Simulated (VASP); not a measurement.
# YS (Fm-3m) in VASP: further runs

Runs on YS. Level: PBEsol. Tasks: single point.

All numbers are computed with VASP 6.6.1; they aren't measurements. Logs are shortened: lines on timing, memory, paths and dates and some standing lists are left out, and cuts for length are marked.

## (1) The cell of the first run

The structure is cubic, space group Fm-3m (No. 225). The conventional cell has a = 5.291 Å, b = 5.291 Å, c = 5.291 Å, α = 90.00°, β = 90.00°, γ = 90.00°. Within 3.5 Å of Y (site symmetry m-3m) lie 6 S at 2.65 Å. S (site symmetry m-3m) has 6 Y at 2.65 Å within 3.5 Å.

## (2) Single point, PBEsol (18.52 Å³/atom)

INCAR reads:

```
SYSTEM = YS
ALGO = Normal ; EDIFF = 1E-6
ENCUT = 500 ; GGA = PS
GGA_COMPAT = .FALSE. ; ISIF = 2
ISMEAR = 0 ; LASPH = .TRUE.
LCHARG = .FALSE. ; LREAL = .FALSE.
LWAVE = .FALSE. ; NBANDS = 16
NELM = 120 ; PREC = Accurate
SIGMA = 0.1
```

KPOINTS reads:

```
k-points
0
G
  14 14 14
  0 0 0
```

POSCAR reads:

```
YS
1.0
    0.0000000000      2.6456860117      2.6456860117
    2.6456860117      0.0000000000      2.6456860117
    2.6456860117      2.6456860117      0.0000000000
Y S
1 1
Direct
    0.5000000000      0.5000000000      0.5000000000
    0.0000000000      0.0000000000      0.0000000000
```

Potentials or basis: VASP PAW PBE potentials, release 64 (Y_sv, S).

The run is started by

```bash
$ cat potpaw_PBE.64/Y_sv/POTCAR potpaw_PBE.64/S/POTCAR > POTCAR
$ mpirun -np 1 vasp_std > vasp.out
```

OUTCAR:

```text
SYSTEM = YS
   EDIFF = 1E-6
   ENCUT = 500
   GGA = PS
   ISIF = 2
   ISMEAR = 0
   LASPH = .TRUE.
   LREAL = .FALSE.
   NELM = 120
   PREC = Accurate

 ion  position               nearest neighbor table
   1  0.500  0.500  0.500-   2 2.65   2 2.65   2 2.65   2 2.65   2 2.65   2 2.65
   2  0.000  0.000  0.000-   1 2.65   1 2.65   1 2.65   1 2.65   1 2.65   1 2.65

  LATTYP: Found a face centered cubic cell.
 ALAT       =     5.2913720234

  Lattice vectors:

 A1 = (   0.0000000000,   2.6456860117,   2.6456860117)
 A2 = (   2.6456860117,   0.0000000000,   2.6456860117)
 A3 = (   2.6456860117,   2.6456860117,   0.0000000000)

Analysis of symmetry for initial positions (statically):
=====================================================================
 Subroutine PRICEL returns:
 Original cell was already a primitive cell.

 Routine SETGRP: Setting up the symmetry group for a
 face centered cubic supercell.

 Subroutine GETGRP returns: Found 48 space group operations
 (whereof 48 operations were pure point group operations)
 out of a pool of 48 trial point group operations.

The static configuration has the point symmetry O_h .

Analysis of symmetry for dynamics (positions and initial velocities):
=====================================================================
 Subroutine PRICEL returns:
 Original cell was already a primitive cell.

 Routine SETGRP: Setting up the symmetry group for a
 face centered cubic supercell.

 Subroutine GETGRP returns: Found 48 space group operations
 (whereof 48 operations were pure point group operations)
 out of a pool of 48 trial point group operations.

The dynamic configuration has the point symmetry O_h .

 Subroutine INISYM returns: Found 48 space group operations
 (whereof 48 operations are pure point group operations),
 and found     1 'primitive' translations

----------------------------------------------------------------------------------------

                                     Primitive cell

  volume of cell :      37.0378

  direct lattice vectors                    reciprocal lattice vectors
     0.000000000  2.645686012  2.645686012    -0.188986901  0.188986901  0.188986901
     2.645686012  0.000000000  2.645686012     0.188986901 -0.188986901  0.188986901
     2.645686012  2.645686012  0.000000000     0.188986901  0.188986901 -0.188986901

  length of vectors
     3.741565040  3.741565040  3.741565040     0.327334914  0.327334914  0.327334914

  position of ions in fractional coordinates (direct lattice)
     0.500000000  0.500000000  0.500000000
     0.000000000  0.000000000  0.000000000

  ion indices of the primitive-cell ions
   primitive index   ion index
                 1           1
                 2           2

----------------------------------------------------------------------------------------

 KPOINTS: k-points

Automatic generation of k-mesh.
 Grid dimensions read from file:
 generate k-points for:   14   14   14

 Generating k-lattice:

  Cartesian coordinates                     Fractional coordinates (reciprocal lattice)
    -0.013499064  0.013499064  0.013499064     0.071428571  0.000000000  0.000000000
     0.013499064 -0.013499064  0.013499064     0.000000000  0.071428571  0.000000000
     0.013499064  0.013499064 -0.013499064     0.000000000  0.000000000  0.071428571

  Length of vectors
     0.023381065  0.023381065  0.023381065

  Shift w.r.t. Gamma in fractional coordinates (k-lattice)
     0.000000000  0.000000000  0.000000000

 Subroutine IBZKPT returns following result:
 ===========================================

 Found    104 irreducible k-points:

 Following reciprocal coordinates:
            Coordinates               Weight
  0.000000  0.000000  0.000000      1.000000
  0.071429  0.000000  0.000000      8.000000
  0.142857  0.000000  0.000000      8.000000
  0.214286  0.000000  0.000000      8.000000
  0.285714  0.000000  0.000000      8.000000
  0.357143  0.000000  0.000000      8.000000
[... 16 lines left out ...]
  0.214286  0.142857  0.000000     24.000000
  0.285714  0.142857  0.000000     24.000000
 [... further k-points ...]
   k-points           NKPTS =    104   k-points in BZ     NKDIM =    104   number of bands    NBANDS=     16
   number of dos      NEDOS =    301   number of ions     NIONS =      2
   total plane-waves  NPLWV =  21952
   dimension x,y,z NGX =    28 NGY =   28 NGZ =   28
   dimension x,y,z NGXF=    56 NGYF=   56 NGZF=   56
   ions per type =               1   1
   NGX,Y,Z   is equivalent  to a cutoff of  12.44, 12.44, 12.44 a.u.
   NGXF,Y,Z  is equivalent  to a cutoff of  24.88, 24.88, 24.88 a.u.
 SYSTEM =  YS
   PREC   = accura    normal or accurate (medium, high low for compatibility)
   ISTART =      0    job   : 0-new  1-cont  2-samecut
   ICHARG =      2    charge: 1-file 2-atom 10-const
   ISPIN  =      1    spin polarized calculation?
   LNONCOLLINEAR =      F non collinear calculations
   LSORBIT =      F    spin-orbit coupling
   LASPH  =      T    aspherical Exc in radial PAW
   ENCUT  =  500.0 eV  36.75 Ry    6.06 a.u.   6.82  6.82  6.82*2*pi/ulx,y,z
   NELM   =    120;   NELMIN=  2; NELMDL= -5     # of ELM steps
   EDIFF  = 0.1E-05   stopping-criterion for ELM
   LREAL  =      F    real-space projection
   EDIFFG = 0.1E-04   stopping-criterion for IOM
   NSW    =      0    number of steps for IOM
   IBRION =     -1    ionic relax: 0-MD 1-quasi-New 2-CG
   NFREE  =      0    steps in history (QN), initial steepest desc. (CG)
   ISIF   =      2    stress and relaxation
   ISYM   =      2    0-nonsym 1-usesym 2-fastsym
   POTIM  = 0.5000    time-step for ionic-motion
   TEBEG  =    0.0;   TEEND  =   0.0 temperature during run
   PSTRESS=    0.0 pullay stress
   NELECT =      17.0000    total number of electrons
   NUPDOWN=      -1.0000    fix difference up-down
   EMIN   =  10.00;   EMAX   =-10.00  energy-range for DOS
   EFERMI =   0.00;   METHOD = LEGACY
   ISMEAR =     0;   SIGMA  =   0.10  broadening in eV -4-tet -1-fermi 0-gaus
   EFERMI_NEDOS =   21; number of points for ismear=-14 and -15
   IALGO  =     38    algorithm
   IMIX   =      4    mixing-type and parameters
     AMIX     =   0.40;   BMIX     =  1.00
     AMIX_MAG =   1.60;   BMIX_MAG =  1.00
  volume/ion in A,a.u.               =      18.52       124.97
  Fermi-wavevector in a.u.,A,eV,Ry     =   1.262824  2.386391 21.697545  1.594725
  Thomas-Fermi vector in A             =   2.396212
   LORBIT       =      0    0 simple, 1 ext, 2 COOP (PROOUT), +10 PAW based schemes
   GGA     = PS    functional components
   LHFCALC =     F    Hartree Fock is set to
   AEXX    =    0.0000 exact exchange contribution
   IVDW    =     0    specifies the selected vdW correction
   LEPSILON=     F    determine dielectric tensor
   LRPA    =     F    only Hartree local field effects (RPA)
 non-spin polarized calculation
 Gauss-broadening in eV      SIGMA  =   0.10
  energy-cutoff  :      500.00
  volume of cell :       37.04
 maximum number of plane-waves:       960
   NGX = 13   NGY = 13   NGZ = 13

 number of electron      17.0000002 magnetization

 Free energy of the ion-electron system (eV)
  ---------------------------------------------------
  ext. energy  EPLUGINS =         0.00000000
  ---------------------------------------------------
  free energy    TOTEN  =       -15.35051531 eV

  energy without entropy =      -15.34505292  energy(sigma->0) =      -15.34778411

 E-fermi :   7.5565     XC(G=0): -11.1916

 val. band max:        7.5434644542   @ k =   0.5000   0.2143   0.0000
 cond. band min:       7.5597571071   @ k =   0.1429   0.0000   0.0000
 fundamental gap:      0.0162926529
 Fermi energy:         7.5564847893

 k-point     1 :       0.0000    0.0000    0.0000
  band No.  band energies     occupation
      1     -35.2850      2.00000
      2     -15.2482      2.00000
      3     -15.2482      2.00000
      4     -15.2482      2.00000
      5      -7.8500      2.00000
      6       4.2662      2.00000
[... 8 lines left out ...]
     15      14.5141      0.00000
     16      21.3691      0.00000

 k-point     2 :       0.0714    0.0000    0.0000
  band No.  band energies     occupation
      1     -35.2824      2.00000
      2     -15.2877      2.00000
      3     -15.2506      2.00000
      4     -15.2506      2.00000
      5      -7.7692      2.00000
      6       3.9228      2.00000
[... 8 lines left out ...]
     15      14.7962      0.00000
     16      20.7928      0.00000

 k-point     3 :       0.1429    0.0000    0.0000
  band No.  band energies     occupation
      1     -35.2751      2.00000
      2     -15.3953      2.00000
      3     -15.2573      2.00000
      4     -15.2573      2.00000
      5      -7.5415      2.00000
      6       3.1416      2.00000
[... 8 lines left out ...]
     15      15.5614      0.00000
     16      19.6132      0.00000

 k-point     4 :       0.2143    0.0000    0.0000
  band No.  band energies     occupation
      1     -35.2647      2.00000
      2     -15.5435      2.00000
      3     -15.2670      2.00000
      4     -15.2670      2.00000
      5      -7.2065      2.00000
      6       2.2439      2.00000
[... 8 lines left out ...]
     15      16.4240      0.00000
     16      18.7490      0.00000
[... 324 lines left out ...]
 k-point    22 :       0.1429    0.1429    0.0000
  band No.  band energies     occupation
      1     -35.2719      2.00000
      2     -15.3870      2.00000
      3     -15.2851      2.00000
      4     -15.2851      2.00000
      5      -7.4816      2.00000
      6       2.5217      2.00000
[... 8 lines left out ...]
     15      15.8806      0.00000
     16      19.2658      0.00000

 k-point    23 :       0.2143    0.1429    0.0000
  band No.  band energies     occupation
      1     -35.2641      2.00000
      2     -15.4778      2.00000
      3     -15.3021      2.00000
      4     -15.2954      2.00000
      5      -7.2819      2.00000
      6       2.0108      2.00000
[... 8 lines left out ...]
     15      16.6240      0.00000
     16      18.3062      0.00000

 k-point    24 :       0.2857    0.1429    0.0000
  band No.  band energies     occupation
      1     -35.2540      2.00000
      2     -15.6021      2.00000
      3     -15.3169      2.00000
      4     -15.3058      2.00000
      5      -7.0125      2.00000
      6       1.5354      2.00000
[... 8 lines left out ...]
     15      16.7767      0.00000
     16      17.3769      0.00000

 [... further k-points ...]

------------------------ aborting loop because EDIFF is reached ----------------------------------------

  FORCE on cell =-STRESS in cart. coord.  units (eV):
  Direction    XX          YY          ZZ          XY          YZ          ZX
  --------------------------------------------------------------------------------------
  -------------------------------------------------------------------------------------
  Total        2.7382095      2.7382095      2.7382095      0.0000000      0.0000000      0.0000000
  in kB      118.4492605    118.4492605    118.4492605      0.0000000      0.0000000      0.0000000
  external PRESSURE =     118.4492605 kB  Pullay stress =       0.0000000 kB

 VOLUME and BASIS-vectors are now :
 -----------------------------------------------------------------------------
  energy-cutoff  :      500.00
  volume of cell :       37.04
      direct lattice vectors                 reciprocal lattice vectors
     0.000000000  2.645686012  2.645686012    -0.188986901  0.188986901  0.188986901
     2.645686012  0.000000000  2.645686012     0.188986901 -0.188986901  0.188986901
     2.645686012  2.645686012  0.000000000     0.188986901  0.188986901 -0.188986901

 POSITION                                       TOTAL-FORCE (eV/Angst)
 -----------------------------------------------------------------------------------
      2.64569      2.64569      2.64569         0.000000      0.000000      0.000000
      0.00000      0.00000      0.00000        -0.000000     -0.000000     -0.000000
 -----------------------------------------------------------------------------------
    total drift:                                0.000000      0.000000      0.000000

  FREE ENERGIE OF THE ION-ELECTRON SYSTEM (eV)
  ---------------------------------------------------
  free  energy   TOTEN  =       -15.3505153050 eV

  energy  without entropy=      -15.3450529205  energy(sigma->0) =      -15.34778411
```

Run time: 45 s. Hardware: 1 thread of Intel Xeon 8481C, shared host; peak memory 0.22 GiB.

What came out:

```
Free energy            : -15.3505 eV
Pressure               : 11.8 GPa
Band gap on the k mesh : zero (an odd number of electrons rules out a gap without spin polarisation)
```

Caveat: the cell stands under pressure; the PAW data sets were made with another functional, which shifts forces and pressure a little; an odd number of electrons without spin polarisation forces a metal; a magnetic or distorted state may lie lower.

## (3) Single point, PBEsol (17.91 Å³/atom)

This run uses another cell than the first one, of 17.91 Å³/atom.

INCAR reads:

```
SYSTEM = YS
PREC     = Accurate       ! precision mode
ENCUT    = 500            ! plane-wave cutoff, eV
EDIFF    = 1E-6           ! SCF threshold, eV
ISMEAR   = 0              ! smearing method
SIGMA    = 0.1            ! smearing width, eV
LREAL    = .False.        ! projectors in reciprocal space
LASPH    = .True.         ! aspherical terms in the spheres
NELM     = 120            ! most SCF steps
ALGO     = Normal         ! electronic algorithm
ISIF     = 2              ! what is computed and relaxed
LWAVE    = .False.        ! write WAVECAR
LCHARG   = .True.         ! write CHGCAR
GGA      = PS             ! functional
LELF     = .True.         ! ELF
LVHAR    = .True.       
NBANDS   = 16             ! bands
GGA_COMPAT= .False.
```

KPOINTS reads:

```
Automatic mesh
0
Gamma
  14 14 14
  0 0 0
```

POSCAR reads:

```
YS
1.0
    0.0000000000      2.6162870671      2.6162870671
    2.6162870671      0.0000000000      2.6162870671
    2.6162870671      2.6162870671      0.0000000000
Y S
1 1
Direct
    0.5000000000      0.5000000000      0.5000000000
    0.0000000000      0.0000000000      0.0000000000
```

Potentials or basis: VASP PAW PBE potentials, release 64 (Y_sv, S).

The run is started by

```bash
$ cat potpaw_PBE.64/Y_sv/POTCAR potpaw_PBE.64/S/POTCAR > POTCAR
$ mpirun -np 1 vasp_std > vasp.out
```

Wall time 44 s (1 thread of Intel Xeon (Emerald Rapids), shared host); peak memory 0.22 GiB.

The run converged. Its results:

- Free energy: -15.2398 eV
- Pressure: 17.3 GPa
- Band gap on the k mesh: zero (an odd number of electrons rules out a gap without spin polarisation)

Levels at points of the mesh, in eV from the Fermi level:
```
           k point  band 5  band 6  band 7  band 8  band 9  band 10  band 11  band 12  band 13  band 14
(0.00, 0.00, 0.00)  -15.50   -3.25   -3.25   -3.25   -0.29    -0.29    -0.29     0.72     0.72     2.54
(0.50, 0.00, 0.00)  -13.56   -7.60   -5.59   -5.59    2.37     3.39     3.39     3.40     6.46     6.46
(0.50, 0.50, 0.00)  -14.78   -5.43   -3.95   -3.95   -2.81     2.22     4.18     4.66     4.66     5.35
```

Caveat: the cell stands under pressure; the PAW data sets were made with another functional, which shifts forces and pressure a little; an odd number of electrons without spin polarisation forces a metal; a magnetic or distorted state may lie lower.

(Part 1 of 3 ends here.)
